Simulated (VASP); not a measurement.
# A VASP study of C (Graphite) (PBE + D3(BJ)): structure first, properties next, part 4 of 7

What structure and properties does PBE + D3(BJ) give C (Graphite), and how near are they to the measured ones? Left out of this account: 1 further run (dielectric: a response that the mesh can't converge at so small a gap). The start is a cell from a database of measured crystal structures.

VASP 6.6.1, plane waves and PAW; the level of theory is named at each step.

So far. Step 6 (Density of states (PBE + D3(BJ))): The finer mesh and the other smearing move the Fermi level by +0.27 eV from the 10×10×4 run, one measure of the sampling error in the zero of the bands above. Of the states within 0.3 eV of the Fermi level, the largest shares in the PAW spheres are C p 52 %. The rest lies in smaller channels or between the spheres. The relaxed cell has a = 2.466, c = 6.716 Å (conventional setting).

### 8. Elastic constants (PBE + D3(BJ))

Level of this step: PBE with D3(BJ); plane waves and PAW (C) (VASP).

IBRION = 6 with ISIF = 3 strains the cell both ways at fixed fractional positions, and adds the ions' share afterwards from the force constants. Stress converges slowly with the basis, so the cutoff is raised.

INCAR

```
SYSTEM = C
PREC = Accurate
ENCUT = 560
EDIFF = 1E-07
NELM = 100
ISMEAR = 0
SIGMA = 0.05
LREAL = .FALSE.
ALGO = Normal
GGA = PE
IVDW = 12
NBANDS = 14
LORBIT = 11
LWAVE = .FALSE.
LCHARG = .FALSE.
KPAR = 4
IBRION = 6
NFREE = 2
POTIM = 0.015
ISIF = 3
NSW = 1
```

POSCAR

```
C
1.0
    2.4664392422      0.0000000000      0.0000000000
   -1.2332196211      2.1359990406      0.0000000000
    0.0000000000      0.0000000000      6.7160976991
C
4
Direct
    0.0000000000      0.0000000000      0.2500000000
    0.0000000000      0.0000000000      0.7500000000
    0.3333333333      0.6666666667      0.2500000000
    0.6666666667      0.3333333333      0.7500000000
```

KPOINTS

```
Automatic mesh
0
Gamma
10 10 4
0 0 0
```

PAW data sets: C (PBE family, release 64).

Started as:

```
$ mpirun -np 4 vasp_std
```

Output:

```text
[... set-up lines as in an earlier step ...]
 entering main loop
       N       E                     dE             d eps       ncg     rms          rms(c)
DAV:   1     0.411217305739E+02    0.41122E+02   -0.83961E+03  1184   0.111E+03
DAV:   2    -0.359398396095E+02   -0.77062E+02   -0.70153E+02  1566   0.215E+02
DAV:   3    -0.391694418708E+02   -0.32296E+01   -0.32095E+01  1598   0.419E+01
DAV:   4    -0.392044879959E+02   -0.35046E-01   -0.35033E-01  1398   0.510E+00
DAV:   5    -0.392052054403E+02   -0.71744E-03   -0.71671E-03  1608   0.692E-01    0.889E+00
DAV:   6    -0.374105524171E+02    0.17947E+01   -0.14412E+00  1356   0.793E+00    0.518E+00
DAV:   7    -0.368408187822E+02    0.56973E+00   -0.16846E+00  1356   0.874E+00    0.146E+00
DAV:   8    -0.368492883371E+02   -0.84696E-02   -0.71321E-02  1398   0.170E+00    0.282E-01
DAV:   9    -0.368485055733E+02    0.78276E-03   -0.19914E-03  1530   0.328E-01    0.851E-02
DAV:  10    -0.368486971667E+02   -0.19159E-03   -0.41216E-04  1350   0.146E-01    0.505E-02
DAV:  11    -0.368487021665E+02   -0.49998E-05   -0.22971E-05  1482   0.369E-02    0.326E-03
DAV:  12    -0.368487027263E+02   -0.55985E-06   -0.12259E-06  1476   0.826E-03    0.387E-03
DAV:  13    -0.368487026712E+02    0.55172E-07   -0.28083E-07  1470   0.428E-03
   1 F= -.37473276E+02 E0= -.37473276E+02  d E =-.105161E-13
 Found     4 degrees of freedom:
 Adding 6 more for cell shape distortion
 Finite differences POTIM= 0.01500 DOF=  10
 bond charge predicted
       N       E                     dE             d eps       ncg     rms          rms(c)
DAV:   1    -0.368305151681E+02    0.18188E-01   -0.51631E-01  3024   0.643E+00    0.526E-01
DAV:   2    -0.368259486757E+02    0.45665E-02   -0.15622E-02  3300   0.101E+00    0.330E-01
DAV:   3    -0.368233237489E+02    0.26249E-02   -0.48995E-03  3186   0.640E-01    0.316E-02
DAV:   4    -0.368233662265E+02   -0.42478E-04   -0.63874E-04  3138   0.169E-01    0.240E-02
DAV:   5    -0.368233568970E+02    0.93295E-05   -0.21261E-05  3204   0.413E-02    0.366E-03
DAV:   6    -0.368233571206E+02   -0.22363E-06   -0.23478E-06  3204   0.105E-02    0.308E-03
DAV:   7    -0.368233571915E+02   -0.70865E-07   -0.11918E-07  2594   0.285E-03
   2 F= -.37445546E+02 E0= -.37445546E+02  d E =-.160558E-13
[... from here on, the cycles between the ionic steps are left out ...]
   3 F= -.37445542E+02 E0= -.37445542E+02  d E =-.324728E-17
   4 F= -.37445507E+02 E0= -.37445507E+02  d E =-.142519E-10
   5 F= -.37445571E+02 E0= -.37445571E+02  d E =-.623007E-16
   6 F= -.37472787E+02 E0= -.37472787E+02  d E =-.145349E-18
   7 F= -.37472055E+02 E0= -.37472055E+02  d E =-.803710E-21
   8 F= -.37461757E+02 E0= -.37461757E+02  d E =-.223050E-20
   9 F= -.37461757E+02 E0= -.37461757E+02  d E =-.216764E-20
  10 F= -.37473177E+02 E0= -.37473177E+02  d E =-.109238E-13
  11 F= -.37473177E+02 E0= -.37473177E+02  d E =-.108967E-13
  12 F= -.37473189E+02 E0= -.37473189E+02  d E =-.100195E-13
  13 F= -.37473189E+02 E0= -.37473189E+02  d E =-.999095E-14
  14 F= -.37467163E+02 E0= -.37467163E+02  d E =-.766300E-12
  15 F= -.37467163E+02 E0= -.37467163E+02  d E =-.766490E-12
  16 F= -.37471384E+02 E0= -.37471384E+02  d E =-.124470E-13
  17 F= -.37471384E+02 E0= -.37471384E+02  d E =-.124478E-13
  18 F= -.37467157E+02 E0= -.37467157E+02  d E =-.471588E-12
  19 F= -.37467157E+02 E0= -.37467157E+02  d E =-.471132E-12
  20 F= -.37471377E+02 E0= -.37471377E+02  d E =-.119234E-13
 Finite differences progress:
  Degree of freedom:  10/ 10
  Displacement:        1/  2
  Total:              19/ 20
 bond charge predicted
       N       E                     dE             d eps       ncg     rms          rms(c)
DAV:   1    -0.368472631363E+02   -0.46421E-03   -0.17715E+00  1412   0.103E+01    0.263E-01
DAV:   2    -0.368470185162E+02    0.24462E-03   -0.10533E-02  1682   0.893E-01    0.154E-01
DAV:   3    -0.368467878362E+02    0.23068E-03   -0.80633E-04  1784   0.273E-01    0.357E-02
DAV:   4    -0.368467974234E+02   -0.95872E-05   -0.15738E-04  1634   0.975E-02    0.138E-02
DAV:   5    -0.368467987802E+02   -0.13569E-05   -0.31419E-06  1796   0.156E-02    0.290E-03
DAV:   6    -0.368467989118E+02   -0.13158E-06   -0.28253E-07  1616   0.473E-03    0.898E-04
DAV:   7    -0.368467989330E+02   -0.21162E-07   -0.36840E-08  1270   0.172E-03
  21 F= -.37471377E+02 E0= -.37471377E+02  d E =-.119145E-13
 Finite differences progress:
  Degree of freedom:  10/ 10
  Displacement:        2/  2
  Total:              20/ 20
```

It took 81 s on 4 MPI ranks of AMD EPYC 9R45, shared host; peak memory 1 GiB.

OUTCAR, selected parts (step 8):

```text
   ENCUT  =  560.0 eV  41.16 Ry    6.42 a.u.   4.76  4.76 12.96*2*pi/ulx,y,z

   NELECT =      16.0000    total number of electrons

 Edisp (eV)   -0.62458

 E-fermi :   4.3780

 k-point     1 :       0.0000    0.0000    0.0000
  band No.  band energies     occupation
    ...
      4      -1.8870      2.00000
      5       1.6510      2.00000
      6       1.6510      2.00000
      7       1.6694      2.00000
      8       1.6694      2.00000
      9       8.9434      0.00000
     10      12.9766      0.00000
     11      12.9766      0.00000
     12      13.0284      0.00000
     13      13.0284      0.00000
    ...

 Edisp (eV)   -0.62458

  Total      -0.06575    -0.06575     0.01631     0.00000    -0.00000     0.00000
  in kB      -2.97749    -2.97749     0.73862     0.00000    -0.00000     0.00000
  external pressure =       -1.74 kB  Pullay stress =        0.00 kB

 POSITION                                       TOTAL-FORCE (eV/Angst)
 -----------------------------------------------------------------------------------
      0.00000      0.00000      1.67902        -0.000000      0.000000     -0.247078
      0.00000      0.00000      5.03707         0.000000      0.000000     -0.003879
     -0.00000      1.42400      1.66402        -0.000000     -0.000000      0.253214
      1.23322      0.71200      5.03707         0.000000      0.000000     -0.002257
 -----------------------------------------------------------------------------------
    total drift:                               -0.000000     -0.000000     -0.000212

  FREE ENERGIE OF THE ION-ELECTRON SYSTEM (eV)
  ---------------------------------------------------
  free  energy   TOTEN  =       -37.4713768589 eV

  energy  without entropy=      -37.4713768589  energy(sigma->0) =      -37.47137686

  SYMMETRIZED ELASTIC MODULI (kBar)
 Direction    XX          YY          ZZ          XY          YZ          ZX
 --------------------------------------------------------------------------------
 XX       11163.6307   1890.3974    -41.3913      0.0000     -0.0000     -0.0000
 YY        1890.3974  11163.6307    -41.3913      0.0000     -0.0000     -0.0000
 ZZ         -41.3913    -41.3913    342.7780     -0.0000      0.0000     -0.0000
 XY           0.0000      0.0000     -0.0000   4636.6167     -0.0000     -0.0000
 YZ          -0.0000     -0.0000      0.0000      0.0000     36.3537      0.0000
 ZX          -0.0000      0.0000     -0.0000      0.0000      0.0000     36.3538
 --------------------------------------------------------------------------------

   1 f  =   47.102224 THz   295.952001 2PiTHz 1571.161067 cm-1   194.799058 meV
             X         Y         Z           dx          dy          dz
      0.000000  0.000000  1.679024     0.500016    0.000001    0.000000
      0.000000  0.000000  5.037073     0.500016    0.000001    0.000000
     -0.000000  1.423999  1.679024    -0.499984   -0.000001    0.000000
      1.233220  0.712000  5.037073    -0.499984   -0.000001    0.000000

   2 f  =   47.102224 THz   295.952001 2PiTHz 1571.161067 cm-1   194.799058 meV
             X         Y         Z           dx          dy          dz
      0.000000  0.000000  1.679024    -0.000001    0.500016   -0.000000
      0.000000  0.000000  5.037073    -0.000001    0.500016    0.000000
     -0.000000  1.423999  1.679024     0.000001   -0.499984    0.000000
      1.233220  0.712000  5.037073     0.000001   -0.499984   -0.000000

   3 f  =   46.948275 THz   294.984711 2PiTHz 1566.025882 cm-1   194.162376 meV
             X         Y         Z           dx          dy          dz
      0.000000  0.000000  1.679024    -0.499669   -0.000001    0.000000
      0.000000  0.000000  5.037073     0.499669    0.000001    0.000000
     -0.000000  1.423999  1.679024     0.500330    0.000001    0.000000
      1.233220  0.712000  5.037073    -0.500330   -0.000001    0.000000

   4 f  =   46.948275 THz   294.984711 2PiTHz 1566.025882 cm-1   194.162376 meV
[...]
-0.000000  1.423999  1.679024     0.000000    0.000000    0.499979
      1.233220  0.712000  5.037073    -0.000000    0.000000    0.499979

   6 f  =   25.978090 THz   163.225156 2PiTHz  866.535823 cm-1   107.436701 meV
             X         Y         Z           dx          dy          dz
      0.000000  0.000000  1.679024    -0.000000    0.000000   -0.498806
      0.000000  0.000000  5.037073    -0.000000   -0.000000    0.498806
     -0.000000  1.423999  1.679024     0.000000   -0.000000    0.501192
      1.233220  0.712000  5.037073    -0.000000   -0.000000   -0.501192

   7 f  =    3.885718 THz    24.414686 2PiTHz  129.613600 cm-1    16.070031 meV
             X         Y         Z           dx          dy          dz
      0.000000  0.000000  1.679024     0.000000    0.000000   -0.501192
      0.000000  0.000000  5.037073    -0.000000   -0.000000    0.501192
     -0.000000  1.423999  1.679024     0.000000    0.000000   -0.498806
      1.233220  0.712000  5.037073    -0.000000   -0.000000    0.498806

   8 f  =    1.266564 THz     7.958059 2PiTHz   42.248043 cm-1     5.238087 meV
             X         Y         Z           dx          dy          dz
      0.000000  0.000000  1.679024     0.500329   -0.000961   -0.000000
      0.000000  0.000000  5.037073    -0.500329    0.000961   -0.000000
     -0.000000  1.423999  1.679024     0.499668   -0.000959   -0.000000
      1.233220  0.712000  5.037073    -0.499668    0.000959   -0.000000

   9 f  =    1.266564 THz     7.958059 2PiTHz   42.248043 cm-1     5.238087 meV
             X         Y         Z           dx          dy          dz
      0.000000  0.000000  1.679024    -0.000961   -0.500329   -0.000000
      0.000000  0.000000  5.037073     0.000961    0.500329   -0.000000
     -0.000000  1.423999  1.679024    -0.000959   -0.499668   -0.000000
      1.233220  0.712000  5.037073     0.000959    0.499668   -0.000000

  10 f/i=    0.001071 THz     0.006731 2PiTHz    0.035732 cm-1     0.004430 meV
             X         Y         Z           dx          dy          dz
      0.000000  0.000000  1.679024     0.000000   -0.000000    0.499979
      0.000000  0.000000  5.037073     0.000000   -0.000000    0.499979
     -0.000000  1.423999  1.679024     0.000000   -0.000000    0.500021
      1.233220  0.712000  5.037073     0.000000   -0.000000    0.500021

  11 f/i=    0.001467 THz     0.009218 2PiTHz    0.048938 cm-1     0.006068 meV
             X         Y         Z           dx          dy          dz
      0.000000  0.000000  1.679024     0.018807   -0.499631   -0.000000
      0.000000  0.000000  5.037073     0.018807   -0.499631   -0.000000
     -0.000000  1.423999  1.679024     0.018808   -0.499662   -0.000000
      1.233220  0.712000  5.037073     0.018808   -0.499662   -0.000000

  12 f/i=    0.001467 THz     0.009218 2PiTHz    0.048938 cm-1     0.006068 meV
             X         Y         Z           dx          dy          dz
      0.000000  0.000000  1.679024    -0.499631   -0.018807    0.000000
      0.000000  0.000000  5.037073    -0.499631   -0.018807    0.000000
     -0.000000  1.423999  1.679024    -0.499662   -0.018808    0.000000
      1.233220  0.712000  5.037073    -0.499662   -0.018808    0.000000

 ELASTIC MODULI CONTR FROM IONIC RELAXATION (kBar)
 Direction    XX          YY          ZZ          XY          YZ          ZX
 --------------------------------------------------------------------------------
 XX        -251.1849    251.1849     -0.0000      0.0000     -0.0000      0.0000
 YY         251.1849   -251.1849      0.0000     -0.0000      0.0000      0.0000
 ZZ          -0.0000      0.0000     -0.0000      0.0000     -0.0000      0.0000
 XY           0.0000     -0.0000      0.0000   -251.1849     -0.0000      0.0000
 YZ          -0.0000      0.0000     -0.0000     -0.0000     -0.0000      0.0000
 ZX           0.0000      0.0000      0.0000      0.0000      0.0000      0.0000
 --------------------------------------------------------------------------------

 TOTAL ELASTIC MODULI (kBar)
 Direction    XX          YY          ZZ          XY          YZ          ZX
 --------------------------------------------------------------------------------
 XX       10912.4458   2141.5823    -41.3913      0.0000     -0.0000     -0.0000
 YY        2141.5823  10912.4458    -41.3913     -0.0000     -0.0000     -0.0000
 ZZ         -41.3913    -41.3913    342.7780     -0.0000      0.0000     -0.0000
 XY           0.0000     -0.0000     -0.0000   4385.4317     -0.0000     -0.0000
 YZ          -0.0000     -0.0000      0.0000      0.0000     36.3537      0.0000
 ZX          -0.0000      0.0000     -0.0000      0.0000      0.0000     36.3538
 --------------------------------------------------------------------------------

[... 7 parts as in an earlier step ...]

[... 10 further parts left out ...]
```

CONTCAR:

```
C
   1.00000000000000
     2.4664392421999999    0.0000000000000000    0.0000000000000000
    -1.2332196210999999    2.1359990405999998    0.0000000000000000
     0.0000000000000000    0.0000000000000000    6.7160976990999997
  C
     4
Direct
     0.0000000000000000    0.0000000000000000    0.2500000000000000
     0.0000000000000000    0.0000000000000000    0.7500000000000000
     0.3333333332999971    0.6666666667000031    0.2477665601853871
     0.6666666667000030    0.3333333332999970    0.7500000000000000
```

This step gave:

| Item | Value |
| --- | --- |
| irreducible k-points | 42 |
| pressure of the cell | -0.1682 GPa |
| mechanically stable | yes |
| bulk modulus (Voigt) | 292.1 GPa |
| shear modulus (Voigt) | 223.2 GPa |
| bulk modulus (Hill) | 162.1 GPa |
| shear modulus (Hill) | 115.8 GPa |
| Young's modulus | 280.6 GPa |
| Poisson's ratio | 0.2115 |

Elastic constants with relaxed ions, Voigt order xx yy zz yz xz xy (GPa):

```
1091  214   -4    0    0    0
 214 1091   -4    0    0    0
  -4   -4   34    0    0    0
   0    0    0    4    0    0
   0    0    0    0    4    0
   0    0    0    0    0  439
```

Elastic constants with clamped ions, Voigt order xx yy zz yz xz xy (GPa):

```
1116  189   -4    0    0    0
 189 1116   -4    0    0    0
  -4   -4   34    0    0    0
   0    0    0    4    0    0
   0    0    0    0    4    0
   0    0    0    0    0  464
```

B/G is 1.40, which by Pugh's rule of thumb (1.75) points to a brittle solid. With the density of 2.25 g/cm³ the Hill moduli give sound speeds of 11.85 km/s (longitudinal) and 7.17 km/s (transverse), and from their mean a Debye temperature of 1140 K.

(Continued in part 5 of 7.)

[Lines on the potential files, build, host, timing and source positions are cut from VASP's logs without a mark.]

[Logs are printed without paths, hosts, clocks, repeated set-up lines and the standing remarks that a program may print on its own settings, such as how far it seeks lower states.]

[Hosts, paths, dates, database ids (printed as entryN), source tags and the programs' standing remarks are cut or masked in the printed files.]

[A measured line is paired with the nearest computed mode of its activity, which favours agreement.]

[In band tables of VASP the shares of atoms and orbitals are scaled to a sum of 1 inside the atoms' spheres.]
